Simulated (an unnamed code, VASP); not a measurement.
## HfCo: VASP beside the unnamed code

Aim: how closely do two programs agree when they are given the same cell, functional and k mesh? The cell is taken from a series of runs on this material, whose earlier steps may have relaxed, scaled, displaced or heated it; both programs get it as it stands.

Calculated with the unnamed code; plane waves, with VASP 6.6.1 beside it; PBEsol.

### 1. Set-up

The structure is cubic, space group Pm-3m (No. 221). The conventional cell has a = 3.078 Å, b = 3.078 Å, c = 3.078 Å, α = 90.00°, β = 90.00°, γ = 90.00°. Hf has 8 Co at 2.67 Å nearest. Nearest to Co lie 8 Hf at 2.67 Å. Farther neighbours are not listed.

### 2. VASP: zone-centre phonons, PBEsol

Second derivatives magnify differences that forces hide, and they need a tight electronic threshold.

Lines of VASP's logs that name or quote its potential files are left out.

Input file INCAR:

```
SYSTEM = HfCo
PREC = Accurate
ENCUT = 600
EDIFF = 1E-08
NELM = 120
ISMEAR = 1
SIGMA = 0.2
LREAL = .FALSE.
ALGO = Normal
GGA = PS
NBANDS = 15
LASPH = .TRUE.
LORBIT = 11
LWAVE = .FALSE.
LCHARG = .FALSE.
ISIF = 2
IBRION = 8
GGA_COMPAT = .FALSE.
KPAR = 2
```

Input file POSCAR:

```
HfCo
1.0
    3.0779279258      0.0000000000      0.0000000000
    0.0000000000      3.0779279258      0.0000000000
    0.0000000000      0.0000000000      3.0779279258
Hf Co
1 1
Direct
    0.5000000000      0.5000000000      0.5000000000
    0.0000000000      0.0000000000      0.0000000000
```

Input file KPOINTS:

```
Automatic mesh
0
Gamma
16 16 16
0 0 0
```

Potentials, in the order of the species: Hf_pv and Co (PBE family, release 64).

Command:

```console
mpirun -np 2 vasp_std
```

Numbers of over 12 decimals in the logs are rounded to 6 here.

What it wrote:

```text
[banner, memory and clock lines left out]
running    2 mpi-ranks, on    1 nodes
 distrk:  each k-point on    1 cores,    2 groups
 distr:  one band on    1 cores,    1 groups

 POSCAR found type information on POSCAR HfCo
 POSCAR found :  2 types and       2 ions
|                                                                             |
|               ----> ADVICE to this user running VASP <----                  |
|                                                                             |
|     You enforced a specific xc type in the INCAR file but a different       |
|     [... a line on the potential file left out ...]
|     I HOPE YOU KNOW WHAT YOU ARE DOING!                                     |
|                                                                             |

 LDA part: xc-table for (Slater+PW92), standard interpolation
 POSCAR, INCAR and KPOINTS ok, starting setup
 FFT: planning ... GRIDC
 FFT: planning ... GRID_SOFT
 FFT: planning ... GRID
 WAVECAR not read
 entering main loop
       N       E                     dE             d eps       ncg     rms          rms(c)
DAV:   1     0.816929375963E+02    0.81693E+02   -0.10201E+04  4982   0.151E+03
DAV:   2    -0.167382323833E+02   -0.98431E+02   -0.93334E+02  5405   0.304E+02
DAV:   3    -0.207305381845E+02   -0.39923E+01   -0.38904E+01  6399   0.583E+01
DAV:   4    -0.208001776441E+02   -0.69639E-01   -0.69593E-01  5555   0.771E+00
DAV:   5    -0.208024122332E+02   -0.22346E-02   -0.22345E-02  6698   0.139E+00    0.752E+01
DAV:   6    -0.269389034044E+02   -0.61365E+01   -0.40637E+01  5202   0.103E+02    0.228E+01
DAV:   7    -0.239923250063E+02    0.29466E+01   -0.43881E+01  5993   0.110E+02    0.572E+01
DAV:   8    -0.197298900542E+02    0.42624E+01   -0.26051E+01  5999   0.659E+01    0.860E+00
DAV:   9    -0.192376193417E+02    0.49227E+00   -0.73674E-01  6580   0.122E+01    0.582E+00
DAV:  10    -0.191273271498E+02    0.11029E+00   -0.13066E-01  6105   0.245E+00    0.393E+00
DAV:  11    -0.190643712848E+02    0.62956E-01   -0.44836E-02  7196   0.218E+00    0.240E+00
DAV:  12    -0.190474283460E+02    0.16943E-01   -0.14760E-02  7525   0.151E+00    0.139E+00
DAV:  13    -0.190435060327E+02    0.39223E-02   -0.81949E-03  6325   0.123E+00    0.597E-01
DAV:  14    -0.190411798820E+02    0.23262E-02   -0.23521E-03  7254   0.650E-01    0.264E-01
DAV:  15    -0.190410353147E+02    0.14457E-03   -0.19381E-04  6949   0.117E-01    0.162E-01
DAV:  16    -0.190408447776E+02    0.19054E-03   -0.33907E-04  6974   0.224E-01    0.113E-02
DAV:  17    -0.190408460059E+02   -0.12283E-05   -0.23117E-05  5097   0.355E-02    0.238E-02
DAV:  18    -0.190408462177E+02   -0.21184E-06   -0.51791E-07  7329   0.851E-03    0.520E-03
DAV:  19    -0.190408460585E+02    0.15920E-06   -0.60072E-07  7032   0.107E-02    0.255E-03
DAV:  20    -0.190408460526E+02    0.58819E-08   -0.25756E-08  3843   0.221E-03
   1 F= -.19040846E+02 E0= -.19041186E+02  d E =0.102083E-02
 Linear response reoptimize wavefunctions to high precision
DAV:   1    -0.190408460566E+02   -0.39074E-08   -0.39603E-09  4722   0.599E-04
DAV:   2    -0.190408460566E+02   -0.15689E-10   -0.13752E-10  2524   0.115E-04
 Linear response DOF=           2
 Linear response progress:
  Degree of freedom:   1/  2
       N       E                     dE             d eps       ncg     rms          rms(c)
RMM:   1    -0.207349655083E+00   -0.20735E+00    0.51494E+00 13443   0.142E+01
RMM:   2    -0.214055017565E+00   -0.67054E-02   -0.39375E-02 18567   0.167E+00    0.692E-01
RMM:   3    -0.213797194753E+00    0.25782E-03   -0.32386E-03 23974   0.363E-01    0.176E-01
RMM:   4    -0.213505323196E+00    0.29187E-03   -0.27854E-04 25422   0.105E-01    0.199E-01
RMM:   5    -0.213199260254E+00    0.30606E-03   -0.59318E-05 19313   0.839E-02    0.962E-02
RMM:   6    -0.213128068124E+00    0.71192E-04   -0.29919E-05 17859   0.661E-02    0.225E-02
RMM:   7    -0.213062792928E+00    0.65275E-04   -0.97006E-06 25388   0.189E-02    0.120E-02
RMM:   8    -0.213066709618E+00   -0.39167E-05   -0.13819E-06 24763   0.715E-03    0.347E-03
RMM:   9    -0.213064887881E+00    0.18217E-05   -0.66256E-06 27156   0.244E-03    0.301E-03
RMM:  10    -0.213065664892E+00   -0.77701E-06   -0.67029E-06 25947   0.885E-04    0.324E-04
RMM:  11    -0.213066283671E+00   -0.61878E-06   -0.46753E-06 26914   0.374E-04    0.699E-04
RMM:  12    -0.213066376278E+00   -0.92607E-07   -0.28500E-06 28586   0.160E-04    0.584E-05
RMM:  13    -0.213066463764E+00   -0.87486E-07   -0.15854E-06 26745   0.803E-05    0.952E-05
RMM:  14    -0.213066457910E+00    0.58541E-08   -0.95153E-07 27996   0.470E-05    0.378E-05
RMM:  15    -0.213066454652E+00    0.32579E-08   -0.51648E-07 29357   0.280E-05    0.736E-06
RMM:  16    -0.213066463926E+00   -0.92747E-08   -0.32647E-07 24722   0.183E-05    0.386E-06
RMM:  17    -0.213066465351E+00   -0.14247E-08   -0.17845E-07 19384   0.128E-05    0.634E-07
RMM:  18    -0.213066467791E+00   -0.24395E-08   -0.10872E-07 15832   0.983E-06    0.358E-07
RMM:  19    -0.213066469790E+00   -0.19991E-08   -0.61320E-08 14374   0.804E-06    0.110E-06
 first order change of Fermi-energy  -0.16981E-02
 force on displaced ion       1 direction 1 :  -5.427   0.000  -0.000
 Linear response progress:
  Degree of freedom:   2/  2
       N       E                     dE             d eps       ncg     rms          rms(c)
RMM:   1    -0.167378786950E+00   -0.16738E+00   -0.91163E-02 23694   0.354E+00
RMM:   2    -0.168049397880E+00   -0.67061E-03   -0.47330E-03 18022   0.661E-01    0.316E-01
RMM:   3    -0.168066134552E+00   -0.16737E-04   -0.34655E-04 18759   0.143E-01    0.163E-01
RMM:   4    -0.168425031478E+00   -0.35890E-03   -0.23279E-04 18918   0.114E-01    0.408E-02
RMM:   5    -0.168450841475E+00   -0.25810E-04   -0.25128E-05 16617   0.590E-02    0.449E-02
RMM:   6    -0.168472891516E+00   -0.22050E-04   -0.92489E-06 17101   0.375E-02    0.703E-03
RMM:   7    -0.168460642201E+00    0.12249E-04   -0.15410E-06 19662   0.981E-03    0.327E-03
RMM:   8    -0.168453136725E+00    0.75055E-05   -0.75865E-08 18856   0.277E-03    0.105E-03
RMM:   9    -0.168446107376E+00    0.70293E-05   -0.65587E-09 20017   0.924E-04    0.341E-04
RMM:  10    -0.168446884843E+00   -0.77747E-06   -0.31416E-10 20360   0.364E-04    0.176E-04
RMM:  11    -0.168446526059E+00    0.35878E-06    0.11823E-10 21234   0.111E-04    0.990E-05
RMM:  12    -0.168446364562E+00    0.16150E-06   -0.20815E-10 20549   0.527E-05    0.146E-05
RMM:  13    -0.168446329123E+00    0.35439E-07   -0.12806E-10 20096   0.272E-05    0.879E-06
RMM:  14    -0.168446336903E+00   -0.77805E-08   -0.55859E-11 21333   0.933E-06    0.341E-06
 first order change of Fermi-energy   0.26812E-02
 force on displaced ion       2 direction 1 :  -5.423  -0.000   0.000
 Linear response finished
```

From OUTCAR (step 2):

```text
ion  position               nearest neighbor table
   1  0.500  0.500  0.500-   2 2.67   2 2.67   2 2.67   2 2.67   2 2.67   2 2.67   2 2.67   2 2.67

  LATTYP: Found a simple cubic cell.
 ALAT       =     3.0779279258

 Subroutine GETGRP returns: Found 48 space group operations
 (whereof 48 operations were pure point group operations)

The static configuration has the point symmetry O_h .

 Found    165 irreducible k-points:

   k-points           NKPTS =    165   k-points in BZ     NKDIM =    165   number of bands    NBANDS=     15

   dimension x,y,z NGX =    28 NGY =   28 NGZ =   28
   dimension x,y,z NGXF=    56 NGYF=   56 NGZF=   56

   ENCUT  =  600.0 eV  44.10 Ry    6.64 a.u.   6.15  6.15  6.15*2*pi/ulx,y,z

   NELECT =      19.0000    total number of electrons

 k-points in reciprocal lattice and weights: Automatic mesh
   0.00000000  0.00000000  0.00000000       0.000
   0.06250000  0.00000000  0.00000000       0.001
   0.12500000  0.00000000  0.00000000       0.001
   0.18750000  0.00000000  0.00000000       0.001
   0.25000000  0.00000000  0.00000000       0.001
   0.31250000  0.00000000  0.00000000       0.001
   0.37500000  0.00000000  0.00000000       0.001
   0.43750000  0.00000000  0.00000000       0.001
   0.50000000  0.00000000  0.00000000       0.001
[...]
0.50000000  0.50000000  0.43750000       0.001
   0.50000000  0.50000000  0.50000000       0.000

 average (electrostatic) potential at core
       1 -33.9347       2 -80.3822

  Total        0.8350806      0.8350806      0.8350806     -0.0000000      0.0000000      0.0000000
  in kB       45.8842527     45.8842527     45.8842527     -0.0000000      0.0000000      0.0000000
  external PRESSURE =      45.8842527 kB  Pullay stress =       0.0000000 kB

  energy-cutoff  :      600.00
  volume of cell :       29.16
      direct lattice vectors                 reciprocal lattice vectors
     3.077927926  0.000000000  0.000000000     0.324893897  0.000000000  0.000000000
     0.000000000  3.077927926  0.000000000     0.000000000  0.324893897  0.000000000
     0.000000000  0.000000000  3.077927926     0.000000000  0.000000000  0.324893897

 POSITION                                       TOTAL-FORCE (eV/Angst)
 -----------------------------------------------------------------------------------
      1.53896      1.53896      1.53896         0.000000      0.000000      0.000000
      0.00000      0.00000      0.00000         0.000000      0.000000      0.000000
 -----------------------------------------------------------------------------------
    total drift:                               -0.000000      0.000000      0.000000

 Eigenvectors and eigenvalues of the dynamical matrix
 ----------------------------------------------------

   1 f  =    5.469847 THz    34.368063 2PiTHz  182.454460 cm-1    22.621460 meV
             X         Y         Z           dx          dy          dz
      1.538964  1.538964  1.538964    -0.498369    0.000000    0.000000
      0.000000  0.000000  0.000000     0.866965   -0.000000    0.000000

   2 f  =    5.469847 THz    34.368063 2PiTHz  182.454460 cm-1    22.621460 meV
             X         Y         Z           dx          dy          dz
      1.538964  1.538964  1.538964     0.000000    0.498369   -0.000000
      0.000000  0.000000  0.000000    -0.000000   -0.866965    0.000000

   3 f  =    5.469847 THz    34.368063 2PiTHz  182.454460 cm-1    22.621460 meV
             X         Y         Z           dx          dy          dz
      1.538964  1.538964  1.538964    -0.000000   -0.000000   -0.498369
      0.000000  0.000000  0.000000     0.000000    0.000000    0.866965

   4 f/i=    0.000961 THz     0.006038 2PiTHz    0.032054 cm-1     0.003974 meV
             X         Y         Z           dx          dy          dz
      1.538964  1.538964  1.538964    -0.000000    0.866965   -0.000000
      0.000000  0.000000  0.000000     0.000000    0.498369    0.000000

   5 f/i=    0.000961 THz     0.006038 2PiTHz    0.032054 cm-1     0.003974 meV
             X         Y         Z           dx          dy          dz
      1.538964  1.538964  1.538964    -0.000000   -0.000000   -0.866965
      0.000000  0.000000  0.000000     0.000000    0.000000   -0.498369

   6 f/i=    0.000961 THz     0.006038 2PiTHz    0.032054 cm-1     0.003974 meV
             X         Y         Z           dx          dy          dz
      1.538964  1.538964  1.538964    -0.866965    0.000000   -0.000000
      0.000000  0.000000  0.000000    -0.498369   -0.000000    0.000000

 ELASTIC MODULI CONTR FROM IONIC RELAXATION (kBar)
 Direction    XX          YY          ZZ          XY          YZ          ZX
 --------------------------------------------------------------------------------
 XX           0.0000      0.0000      0.0000      0.0000      0.0000      0.0000
 YY           0.0000      0.0000      0.0000      0.0000      0.0000      0.0000
 ZZ           0.0000      0.0000      0.0000      0.0000      0.0000      0.0000
 XY           0.0000      0.0000      0.0000      0.0000      0.0000      0.0000
 YZ           0.0000      0.0000      0.0000      0.0000      0.0000      0.0000
 ZX           0.0000      0.0000      0.0000      0.0000      0.0000      0.0000
 --------------------------------------------------------------------------------
```

This run has no spin polarisation, so a moment on Co, if there is one, isn't seen. Its electron count is odd, so without a moment it is a metal by construction. Harder data sets than Hf_pv exist (the GW ones), and pressures, volumes and forces can shift noticeably with them.

(Continued in part 2 of 2.)

[Lines on the potential files, build, host, timing and source positions are cut from VASP's logs without a mark.]

[Logs are printed without paths, hosts, clocks, repeated set-up lines and the standing remarks that a program may print on its own settings, such as how far it seeks lower states.]

[Hosts, paths, dates, database ids (printed as entryN), source tags and the programs' standing remarks are cut or masked in the printed files.]

[VASP runs that did not converge can be left out without a line of their own.]
